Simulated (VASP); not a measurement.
# Gallium with PBE + D3(BJ): from relaxation to properties, part 3 of 4

What structure does Gallium take at this level, and what are its properties? Left out of this account: 1 further run (density of states: its dispersion library returned no energy). The start is a cell from a database of measured crystal structures.

VASP 6.6.1; PBE with D3(BJ); plane waves and PAW (Ga_d).

Still holding for the runs below: The k-mesh is coarse for a metal.

So far. Step 4 (Density, ELF and potential (PBE + D3(BJ))): In this run the pressure is 0.04 GPa, small enough to go on. Step 5 (Bands along the symmetry lines (PBE + D3(BJ))): There is no gap at this level. The relaxed cell has a, b, c = 4.539, 7.559, 4.499 Å (conventional setting).

## 6. Density of states (PBE + D3(BJ))

Here the states are counted by energy and projected on the atoms. The mesh is finer than in the run before.

Contents of INCAR:

```
SYSTEM = Ga
PREC = Accurate
ENCUT = 400
EDIFF = 1E-06
NELM = 100
ISMEAR = -5
SIGMA = 0.05
LREAL = .FALSE.
ALGO = Normal
GGA = PE
IVDW = 12
NBANDS = 40
LORBIT = 11
LWAVE = .FALSE.
LCHARG = .FALSE.
KPAR = 2
NEDOS = 2001
```

Contents of POSCAR:

```
Ga
1.0
    2.2696236201     -3.7794712162      0.0000000000
    2.2696236201      3.7794712162      0.0000000000
    0.0000000000      0.0000000000      4.4991018950
Ga
4
Direct
    0.3428689750      0.6571310250      0.4130854363
    0.1571310250      0.8428689750      0.9130854363
    0.6571310250      0.3428689750      0.5869145637
    0.8428689750      0.1571310250      0.0869145637
```

Contents of KPOINTS:

```
Automatic mesh
0
Gamma
7 7 6
0 0 0
```

PAW data sets: Ga_d (PBE family, release 64).

The run is started by

```sh
$ mpirun -np 2 vasp_std
```

Output:

```text
[... set-up lines as in an earlier step ...]
 entering main loop
       N       E                     dE             d eps       ncg     rms          rms(c)
DAV:   1     0.367455260920E+03    0.36746E+03   -0.20399E+04  5704   0.212E+03
DAV:   2     0.391302578803E+02   -0.32833E+03   -0.31262E+03  5192   0.485E+02
DAV:   3    -0.100932962556E+02   -0.49224E+02   -0.48673E+02  5928   0.134E+02
DAV:   4    -0.116340987358E+02   -0.15408E+01   -0.15388E+01  5912   0.277E+01
DAV:   5    -0.116645098735E+02   -0.30411E-01   -0.30397E-01  6440   0.396E+00    0.255E+00
DAV:   6    -0.115821088367E+02    0.82401E-01   -0.16965E-01  6968   0.512E+00    0.140E+00
DAV:   7    -0.115670396242E+02    0.15069E-01   -0.49480E-02  7840   0.219E+00    0.316E-01
DAV:   8    -0.115659940384E+02    0.10456E-02   -0.12258E-02  5600   0.104E+00    0.471E-02
DAV:   9    -0.115661124159E+02   -0.11838E-03   -0.10286E-03  6000   0.281E-01    0.249E-02
DAV:  10    -0.115660998074E+02    0.12608E-04   -0.17080E-04  5864   0.121E-01    0.568E-03
DAV:  11    -0.115661032092E+02   -0.34017E-05   -0.28320E-05  5992   0.522E-02    0.442E-03
DAV:  12    -0.115661002544E+02    0.29547E-05   -0.83176E-06  5880   0.302E-02    0.553E-04
DAV:  13    -0.115660998026E+02    0.45181E-06   -0.72480E-07  3888   0.603E-03
   1 F= -.12768198E+02 E0= -.12768198E+02  d E =0.000000E+00
 -----------------------------------------------------------------------------
|                                                                             |
|           W    W    AA    RRRRR   N    N  II  N    N   GGGG   !!!           |
|           W    W   A  A   R    R  NN   N  II  NN   N  G    G  !!!           |
|           W    W  A    A  R    R  N N  N  II  N N  N  G       !!!           |
|           W WW W  AAAAAA  RRRRR   N  N N  II  N  N N  G  GGG   !            |
|           WW  WW  A    A  R   R   N   NN  II  N   NN  G    G                |
|           W    W  A    A  R    R  N    N  II  N    N   GGGG   !!!           |
|                                                                             |
|     Tetrahedron method does not include variations of the Fermi             |
|     occupations, so forces and stress will be inaccurate. We suggest        |
|     using a different smearing scheme ISMEAR = 1 or 2 for metals in         |
|     relaxations.                                                            |
|                                                                             |
 -----------------------------------------------------------------------------
```

The job ended after 68 s (2 MPI ranks of AMD EPYC 7R43, shared host; peak memory 0.4 GiB; 2.1 min of CPU time).

From OUTCAR (step 6):

```text
   k-points           NKPTS =     64   k-points in BZ     NKDIM =     64   number of bands    NBANDS=     40

   NELECT =      52.0000    total number of electrons

 E-fermi :   5.0676

 k-point     1 :       0.0000    0.0000    0.0000
  band No.  band energies     occupation
    ...
     22       0.9700      2.00000
     23       1.4172      2.00000
     24       3.2671      2.00000
     25       3.3135      2.00000
     26       4.5930      2.00000
     27       5.9935      0.00000
     28       6.2163      0.00000
     29       6.3104      0.00000
     30      10.2231      0.00000
     31      10.6002      0.00000
    ...

 Edisp (eV)   -1.20210

  Total      -0.84270     0.30419     0.59318     0.00000     0.00000     0.00000
  in kB     -17.49219     6.31407    12.31279     0.00000     0.00000     0.00000
  external pressure =        0.38 kB  Pullay stress =        0.00 kB

 POSITION                                       TOTAL-FORCE (eV/Angst)
 -----------------------------------------------------------------------------------
      2.26962      1.18774      1.85851         0.000000     -0.134442      0.030275
      2.26962      2.59173      4.10806         0.000000      0.134442      0.030275
      2.26962     -1.18774      2.64059         0.000000      0.134442     -0.030275
      2.26962     -2.59173      0.39104         0.000000     -0.134442     -0.030275
 -----------------------------------------------------------------------------------
    total drift:                               -0.000000     -0.000000      0.000000

  FREE ENERGIE OF THE ION-ELECTRON SYSTEM (eV)
  ---------------------------------------------------
  free  energy   TOTEN  =       -12.7681975196 eV

  energy  without entropy=      -12.7681975196  energy(sigma->0) =      -12.76819752

[... 7 parts as in an earlier step ...]

[... 9 further parts left out ...]
```

On this mesh force components of up to 0.13 eV/Å appear, so the relaxed positions are not converged with the sampling. With tetrahedra the forces and stress of a metal are not exact derivatives of the energy.

This step gave:

- SCF cycles: 13
- irreducible k-points: 64
- free energy (TOTEN): -12.77 eV
- Fermi energy: 5.068 eV
- pressure: 0.03782 GPa
- DOS at the Fermi level: 0.3974 states/eV/cell

The density of states has structure finer than the step of the table below, so its rows give means over 0.5 eV, whole bins alone (the curve runs from -12.0 to 4.58 eV). Peaks (eV: height): total -1.50: 2.62, 1.37: 2.60, 2.98: 2.27, 4.03: 2.08; Ga p -1.50: 1.11, 1.37: 0.782, 2.98: 0.798, 4.03: 0.790; Ga s -8.69: 0.461, -7.05: 0.591, -5.12: 0.596, 1.37: 0.564; Ga d -1.50: 0.0864, 1.37: 0.186, 2.98: 0.192, 4.03: 0.198.

States under -12.0 eV and over 4.6 eV are left out. Density of states against energy, zero at the Fermi level; means over each step; values in states/eV/cell:

| energy (eV) | total | Ga p | Ga s | Ga d |
| --- | --- | --- | --- | --- |
| -11.5 | 0 | 0 | 0 | 0 |
| -11.0 | 0.0754 | 7.4e-4 | 0.0407 | 5.1e-5 |
| -10.5 | 0.366 | 0.00791 | 0.194 | 0.00156 |
| -10.0 | 0.545 | 0.0201 | 0.282 | 0.00411 |
| -9.5 | 0.736 | 0.0375 | 0.375 | 0.00842 |
| -9.0 | 0.896 | 0.0576 | 0.449 | 0.0128 |
| -8.5 | 0.838 | 0.0637 | 0.413 | 0.0141 |
| -8.0 | 0.828 | 0.0729 | 0.403 | 0.0162 |
| -7.5 | 1.06 | 0.102 | 0.515 | 0.0236 |
| -7.0 | 1.16 | 0.121 | 0.554 | 0.0272 |
| -6.5 | 0.763 | 0.0876 | 0.358 | 0.0177 |
| -6.0 | 0.901 | 0.126 | 0.402 | 0.0218 |
| -5.5 | 1.25 | 0.198 | 0.535 | 0.0316 |
| -5.0 | 1.37 | 0.235 | 0.571 | 0.0362 |
| -4.5 | 1.13 | 0.207 | 0.466 | 0.0330 |
| -4.0 | 0.944 | 0.195 | 0.364 | 0.0293 |
| -3.5 | 1.03 | 0.245 | 0.352 | 0.0327 |
| -3.0 | 1.33 | 0.385 | 0.349 | 0.0399 |
| -2.5 | 1.33 | 0.446 | 0.254 | 0.0394 |
| -2.0 | 1.62 | 0.614 | 0.215 | 0.0505 |
| -1.5 | 2.26 | 0.954 | 0.192 | 0.0743 |
| -1.0 | 1.70 | 0.759 | 0.114 | 0.0612 |
| -0.5 | 1.42 | 0.630 | 0.121 | 0.0601 |
| 0.0 | 0.618 | 0.272 | 0.0516 | 0.0306 |
| 0.5 | 0.825 | 0.302 | 0.130 | 0.0523 |
| 1.0 | 1.63 | 0.547 | 0.325 | 0.109 |
| 1.5 | 2.29 | 0.710 | 0.467 | 0.166 |
| 2.0 | 1.62 | 0.529 | 0.289 | 0.124 |
| 2.5 | 1.55 | 0.525 | 0.253 | 0.123 |
| 3.0 | 1.99 | 0.696 | 0.307 | 0.166 |
| 3.5 | 1.65 | 0.601 | 0.240 | 0.143 |
| 4.0 | 1.92 | 0.729 | 0.215 | 0.182 |

Force by atom:

| atom | x (eV/Å) | y (eV/Å) | z (eV/Å) | size |
| --- | --- | --- | --- | --- |
| Ga1 | 0.000 | -0.134 | 0.030 | 0.138 |
| Ga2 | 0.000 | 0.134 | 0.030 | 0.138 |
| Ga3 | 0.000 | 0.134 | -0.030 | 0.138 |
| Ga4 | 0.000 | -0.134 | -0.030 | 0.138 |

The finer mesh and the other smearing move the Fermi level by -0.05 eV from the 5×5×4 run, one measure of the sampling error in the zero of the bands above. Of the states within 0.3 eV of the Fermi level, the largest shares in the PAW spheres are Ga p 44 % and Ga s 9 %. The rest lies in smaller channels or between the spheres.

## 7. Core-level energies (PBE + D3(BJ))

ICORELEVEL = 1 prints the core eigenvalues in the potential of the ground state.

Contents of INCAR:

```
SYSTEM = Ga
PREC = Accurate
ENCUT = 400
EDIFF = 1E-06
NELM = 100
ISMEAR = -1
SIGMA = 0.05
LREAL = .FALSE.
ALGO = Normal
GGA = PE
IVDW = 12
NBANDS = 32
LORBIT = 11
LWAVE = .FALSE.
LCHARG = .FALSE.
KPAR = 2
ICORELEVEL = 1
```

POSCAR is that of step 6.

Contents of KPOINTS:

```
Automatic mesh
0
Gamma
5 5 4
0 0 0
```

The run is started by

```sh
$ mpirun -np 2 vasp_std
```

Output:

```text
[... set-up lines as in an earlier step ...]
 entering main loop
       N       E                     dE             d eps       ncg     rms          rms(c)
[... 12 cycles as in an earlier step ...]
   1 F= -.12884177E+02 E0= -.12880984E+02  d E =-.638594E-02
```

It took 23 s on 2 MPI ranks; peak memory 0.31 GiB.

Parts of OUTCAR (step 7):

```text
   NELECT =      52.0000    total number of electrons

 the core state eigenenergies are
   1-  1s -10219.3714  2s  -1252.7798  2p  -1089.2462  3s   -138.6855  3p    -89.4133

   2-  1s -10219.3714  2s  -1252.7798  2p  -1089.2462  3s   -138.6855  3p    -89.4133

   3-  1s -10219.3714  2s  -1252.7798  2p  -1089.2462  3s   -138.6855  3p    -89.4133

   4-  1s -10219.3714  2s  -1252.7798  2p  -1089.2462  3s   -138.6855  3p    -89.4133

 E-fermi :   5.1211

 Edisp (eV)   -1.20210

[... 20 parts as in an earlier step ...]

[... 1 further part left out ...]
```

These are scalar-relativistic Kohn-Sham levels of the ground state, with no core hole, so they are not binding energies.

This step gave:

```
SCF cycles           : 12
bands                : 32
irreducible k-points : 27
free energy (TOTEN)  : -12.88 eV
Fermi energy         : 5.121 eV
pressure             : 0.03801 GPa
```

Kohn-Sham core levels. Core levels, by row:

| atom | shell | level below the Fermi level (eV) |
| --- | --- | --- |
| Ga1 | 1s | 10224 |
| Ga1 | 2s | 1258 |
| Ga1 | 2p | 1094 |
| Ga1 | 3s | 143.8 |
| Ga1 | 3p | 94.53 |
| Ga2 | 1s | 10224 |
| Ga2 | 2s | 1258 |
| Ga2 | 2p | 1094 |
| Ga2 | 3s | 143.8 |
| Ga2 | 3p | 94.53 |
| Ga3 | 1s | 10224 |
| Ga3 | 2s | 1258 |
| Ga3 | 2p | 1094 |
| Ga3 | 3s | 143.8 |
| Ga3 | 3p | 94.53 |
| Ga4 | 1s | 10224 |
| Ga4 | 2s | 1258 |
| Ga4 | 2p | 1094 |
| Ga4 | 3s | 143.8 |
| Ga4 | 3p | 94.53 |

Atoms of one element give levels within 0.1 eV of each other.

## 8. Independent-particle dielectric function (PBE + D3(BJ))

LOPTICS sums transitions from filled to empty bands. The mesh is finer than in the run before. NBANDS is raised for it.

Edit INCAR of step 7 so:

```diff
@@ -11,3 +11,3 @@
 IVDW = 12
-NBANDS = 32
+NBANDS = 58
 LORBIT = 11
@@ -16,2 +16,4 @@
 KPAR = 2
-ICORELEVEL = 1
+LOPTICS = .TRUE.
+NEDOS = 1500
+CSHIFT = 0.1
```

POSCAR is that of step 7.

Contents of KPOINTS:

```
Automatic mesh
0
Gamma
7 7 6
0 0 0
```

The run is started by

```sh
$ mpirun -np 2 vasp_std
```

Output:

```text
[... set-up lines as in an earlier step ...]
 entering main loop
       N       E                     dE             d eps       ncg     rms          rms(c)
DAV:   1     0.399881694752E+03    0.39988E+03   -0.16266E+04  9318   0.146E+03
DAV:   2     0.488648376133E+02   -0.35102E+03   -0.31968E+03  7424   0.384E+02
DAV:   3    -0.967445262145E+01   -0.58539E+02   -0.57504E+02  8752   0.106E+02
DAV:   4    -0.116315965749E+02   -0.19571E+01   -0.19528E+01  8528   0.215E+01
DAV:   5    -0.116650399484E+02   -0.33443E-01   -0.33438E-01 10112   0.288E+00    0.254E+00
DAV:   6    -0.115827657068E+02    0.82274E-01   -0.99938E-02 11292   0.353E+00    0.139E+00
DAV:   7    -0.115675110856E+02    0.15255E-01   -0.31937E-02 12264   0.149E+00    0.318E-01
DAV:   8    -0.115663613346E+02    0.11498E-02   -0.87194E-03  8232   0.673E-01    0.435E-02
DAV:   9    -0.115665152084E+02   -0.15387E-03   -0.83002E-04  8920   0.182E-01    0.238E-02
DAV:  10    -0.115665118411E+02    0.33673E-05   -0.92642E-05  8504   0.732E-02    0.509E-03
DAV:  11    -0.115665134724E+02   -0.16312E-05   -0.14912E-05  8568   0.267E-02    0.326E-03
DAV:  12    -0.115665130510E+02    0.42141E-06   -0.27042E-06  8432   0.138E-02
   1 F= -.12768611E+02 E0= -.12763911E+02  d E =-.940018E-02
 optical routines
 imaginary and real dielectric function
 recalculating local potential from charge density
 direction            1
 direction            2
 direction            3
```

The job ended after 99 s (2 MPI ranks; peak memory 0.8 GiB; 3.1 min of CPU time).

OUTCAR, selected parts (step 8):

```text
   k-points           NKPTS =     64   k-points in BZ     NKDIM =     64   number of bands    NBANDS=     58

   NELECT =      52.0000    total number of electrons

 E-fermi :   5.1559

 k-point     1 :       0.0000    0.0000    0.0000
  band No.  band energies     occupation
    ...
     22       0.9660      2.00000
     23       1.4176      2.00000
     24       3.2652      2.00000
     25       3.3109      2.00000
     26       4.5910      1.99998
     27       5.9927      0.00000
     28       6.2157      0.00000
     29       6.3070      0.00000
     30      10.2224      0.00000
     31      10.5966      0.00000
    ...

 Edisp (eV)   -1.20210

  Total      -0.44810     0.24556     0.30114     0.00000     0.00000     0.00000
  in kB      -9.30122     5.09706     6.25075     0.00000     0.00000     0.00000
  external pressure =        0.68 kB  Pullay stress =        0.00 kB

 POSITION                                       TOTAL-FORCE (eV/Angst)
 -----------------------------------------------------------------------------------
      2.26962      1.18774      1.85851         0.000000     -0.138326      0.022702
      2.26962      2.59173      4.10806         0.000000      0.138326      0.022702
      2.26962     -1.18774      2.64059         0.000000      0.138326     -0.022702
      2.26962     -2.59173      0.39104         0.000000     -0.138326     -0.022702
 -----------------------------------------------------------------------------------
    total drift:                               -0.000000     -0.000000      0.000000

  FREE ENERGIE OF THE ION-ELECTRON SYSTEM (eV)
  ---------------------------------------------------
  free  energy   TOTEN  =       -12.7686107680 eV

  energy  without entropy=      -12.7592105886  energy(sigma->0) =      -12.76391068

 plasma frequency squared (from intraband transitions) (eV^2)
  --------------------------------------------------------------------------------------
      68.884       0.000       0.000
       0.000       4.672       0.000
       0.000      -0.000      54.057

[... 8 parts as in an earlier step ...]

[... 8 further parts left out ...]
```

On this mesh force components of up to 0.14 eV/Å appear, so the relaxed positions are not converged with the sampling. These are independent-particle spectra without excitons or local fields, and fine structure depends on the mesh and on CSHIFT. The intraband (Drude) part is not in this spectrum.

Numbers from this step:

| Item | Value |
| --- | --- |
| bands | 58 |
| irreducible k-points | 64 |
| free energy (TOTEN) | -12.77 eV |
| energy at zero smearing | -12.76 eV |
| Fermi energy | 5.156 eV |
| pressure | 0.06822 GPa |

The imaginary dielectric function has structure finer than the step of the table below, so its rows give means over 1 eV, whole bins alone (the curve runs from 0 to 25.0 eV). Peaks (eV: height): xx 0.2: 1349; yy 0.5: 179, 2.1: 66.7; zz 0.1: 188, 1.0: 80.2, 2.1: 70.6.

The imaginary dielectric function by photon energy; means over each step:

| photon energy (eV) | xx | yy | zz |
| --- | --- | --- | --- |
| 1 | 90.5 | 63.9 | 40.3 |
| 2 | 31.3 | 45.1 | 54.7 |
| 3 | 13.7 | 24.5 | 20.5 |
| 4 | 5.02 | 9.05 | 7.60 |
| 5 | 3.03 | 5.55 | 4.34 |
| 6 | 1.49 | 2.57 | 1.96 |
| 7 | 0.848 | 1.60 | 1.08 |
| 8 | 0.595 | 1.07 | 0.827 |
| 9 | 0.409 | 0.660 | 0.451 |
| 10 | 0.271 | 0.554 | 0.325 |
| 11 | 0.192 | 0.325 | 0.221 |
| 12 | 0.151 | 0.235 | 0.159 |
| 13 | 0.114 | 0.166 | 0.127 |
| 14 | 0.114 | 0.146 | 0.124 |
| 15 | 0.161 | 0.225 | 0.211 |
| 16 | 0.266 | 0.300 | 0.286 |
| 17 | 0.225 | 0.264 | 0.260 |
| 18 | 0.253 | 0.270 | 0.248 |
| 19 | 0.259 | 0.268 | 0.239 |
| 20 | 0.239 | 0.240 | 0.234 |
| 21 | 0.215 | 0.214 | 0.236 |
| 22 | 0.215 | 0.211 | 0.207 |
| 23 | 0.196 | 0.216 | 0.211 |
| 24 | 0.201 | 0.215 | 0.224 |

Table of real dielectric function by photon energy:

| photon energy (eV) | xx | yy | zz |
| --- | --- | --- | --- |
| 0 | 2055 | 188 | 323 |
| 1 | -61.4 | -0.298 | 52.8 |
| 2 | -18.1 | 8.50 | 11.1 |
| 3 | -18.0 | -18.7 | -19.1 |
| 4 | -11.5 | -10.9 | -11.9 |
| 5 | -8.00 | -8.66 | -8.81 |
| 6 | -4.68 | -5.57 | -4.87 |
| 7 | -3.19 | -3.74 | -3.39 |
| 8 | -2.21 | -2.71 | -2.41 |
| 9 | -1.55 | -1.91 | -1.60 |
| 10 | -1.03 | -1.46 | -1.05 |
| 11 | -0.619 | -0.922 | -0.679 |
| 12 | -0.360 | -0.605 | -0.333 |
| 13 | -0.0722 | -0.255 | -0.0743 |
| 14 | 0.144 | -0.0233 | 0.146 |
| 15 | 0.322 | 0.202 | 0.354 |
| 16 | 0.440 | 0.298 | 0.410 |
| 17 | 0.412 | 0.317 | 0.406 |
| 18 | 0.476 | 0.380 | 0.437 |
| 19 | 0.501 | 0.441 | 0.504 |
| 20 | 0.538 | 0.453 | 0.561 |
| 21 | 0.560 | 0.511 | 0.579 |
| 22 | 0.621 | 0.566 | 0.600 |
| 23 | 0.620 | 0.577 | 0.635 |
| 24 | 0.631 | 0.573 | 0.631 |

Force by atom:

| atom | x (eV/Å) | y (eV/Å) | z (eV/Å) | size |
| --- | --- | --- | --- | --- |
| Ga1 | 0.000 | -0.138 | 0.023 | 0.140 |
| Ga2 | 0.000 | 0.138 | 0.023 | 0.140 |
| Ga3 | 0.000 | 0.138 | -0.023 | 0.140 |
| Ga4 | 0.000 | -0.138 | -0.023 | 0.140 |

[end of part 3 of 4]

[Lines on the potential files, build, host, timing and source positions are cut from VASP's logs without a mark.]

[Logs are printed without paths, hosts, clocks, repeated set-up lines and the standing remarks that a program may print on its own settings, such as how far it seeks lower states.]

[Hosts, paths, dates, database ids (printed as entryN), source tags and the programs' standing remarks are cut or masked in the printed files.]

[A measured line is paired with the nearest computed mode of its activity, which favours agreement.]

[In band tables of VASP the shares of atoms and orbitals are scaled to a sum of 1 inside the atoms' spheres.]
